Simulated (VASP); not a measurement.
## Pt3Rh: single point with r2SCAN

Pt3Rh:

```
Rh Pt
1.0
     3.86673   -0.02372   -0.05801
    -0.02372    4.03683    0.04114
    -0.05801    0.04114    3.76554
Rh Pt
1 3
Direct
  0.49414 0.49670 0.49735
  0.49679 0.99240 0.99239
  0.00278 0.50374 0.99493
  0.00184 0.99992 0.50267
```

```
Program                : VASP 6.6.1
Task                   : single point
Functional             : r2SCAN
Potentials or basis    : VASP PAW PBE potentials, release 64 (Rh_pv, Pt)
Cutoff                 : 520 eV
k mesh                 : 4 × 4 × 4
Occupations            : fermi-dirac, width 0.05 eV
Spin                   : no spin polarisation
Dipole correction      : no
Further INCAR settings : ALGO = Normal; EDIFF = 1e-06; NBANDS = 30
```

```yaml
Pressure: 7.0 GPa
Largest_force: 0.671 eV/Å
```

Forces on the atoms (eV/Å):
```
Rh   0.265 -0.114 -0.060
Pt   0.384  0.249  0.434
Pt  -0.303 -0.265  0.186
Pt  -0.346  0.131 -0.560
```

Stress tensor (GPa, compression positive):
```
 9.17  0.67  4.77
 0.67 -0.27 -2.13
 4.77 -2.13 12.13
```

Levels at points of the mesh, in eV from the Fermi level:
| k point | band 21 | band 22 | band 23 | band 24 | band 25 | band 26 |
| --- | --- | --- | --- | --- | --- | --- |
| (0.00, 0.00, 0.00) | 0.61 | 0.83 | 0.94 | 1.13 | 1.60 | 2.46 |
| (0.50, 0.00, 0.00) | -1.38 | -1.02 | -0.61 | 0.50 | 0.75 | 7.62 |
| (0.00, 0.50, 0.00) | -1.39 | -0.67 | -0.34 | 0.94 | 1.11 | 8.41 |
| (0.50, 0.50, 0.00) | -1.82 | -1.44 | -1.36 | 1.69 | 1.85 | 1.95 |
| (0.00, 0.00, 0.50) | -1.28 | -1.17 | -0.73 | 0.31 | 0.58 | 7.28 |
| (0.50, 0.00, 0.50) | -1.51 | -1.22 | -1.06 | 2.26 | 2.38 | 2.91 |
| (0.00, 0.50, 0.50) | -1.65 | -1.37 | -1.24 | 1.87 | 2.06 | 2.33 |
| (0.50, 0.50, 0.50) | 0.16 | 0.18 | 0.27 | 0.32 | 0.39 | 0.49 |

Run time: 110 s on 1 thread of Intel(R) Xeon(R) 6975P-C (Granite Rapids), on a shared host, peak memory 0.2 GiB.

Caveat: the k points lie up to 0.42 Å⁻¹ apart; the PAW data sets were made with another functional, which shifts forces and pressure a little; spin-orbit coupling is left out, which moves the levels of the heavy elements.
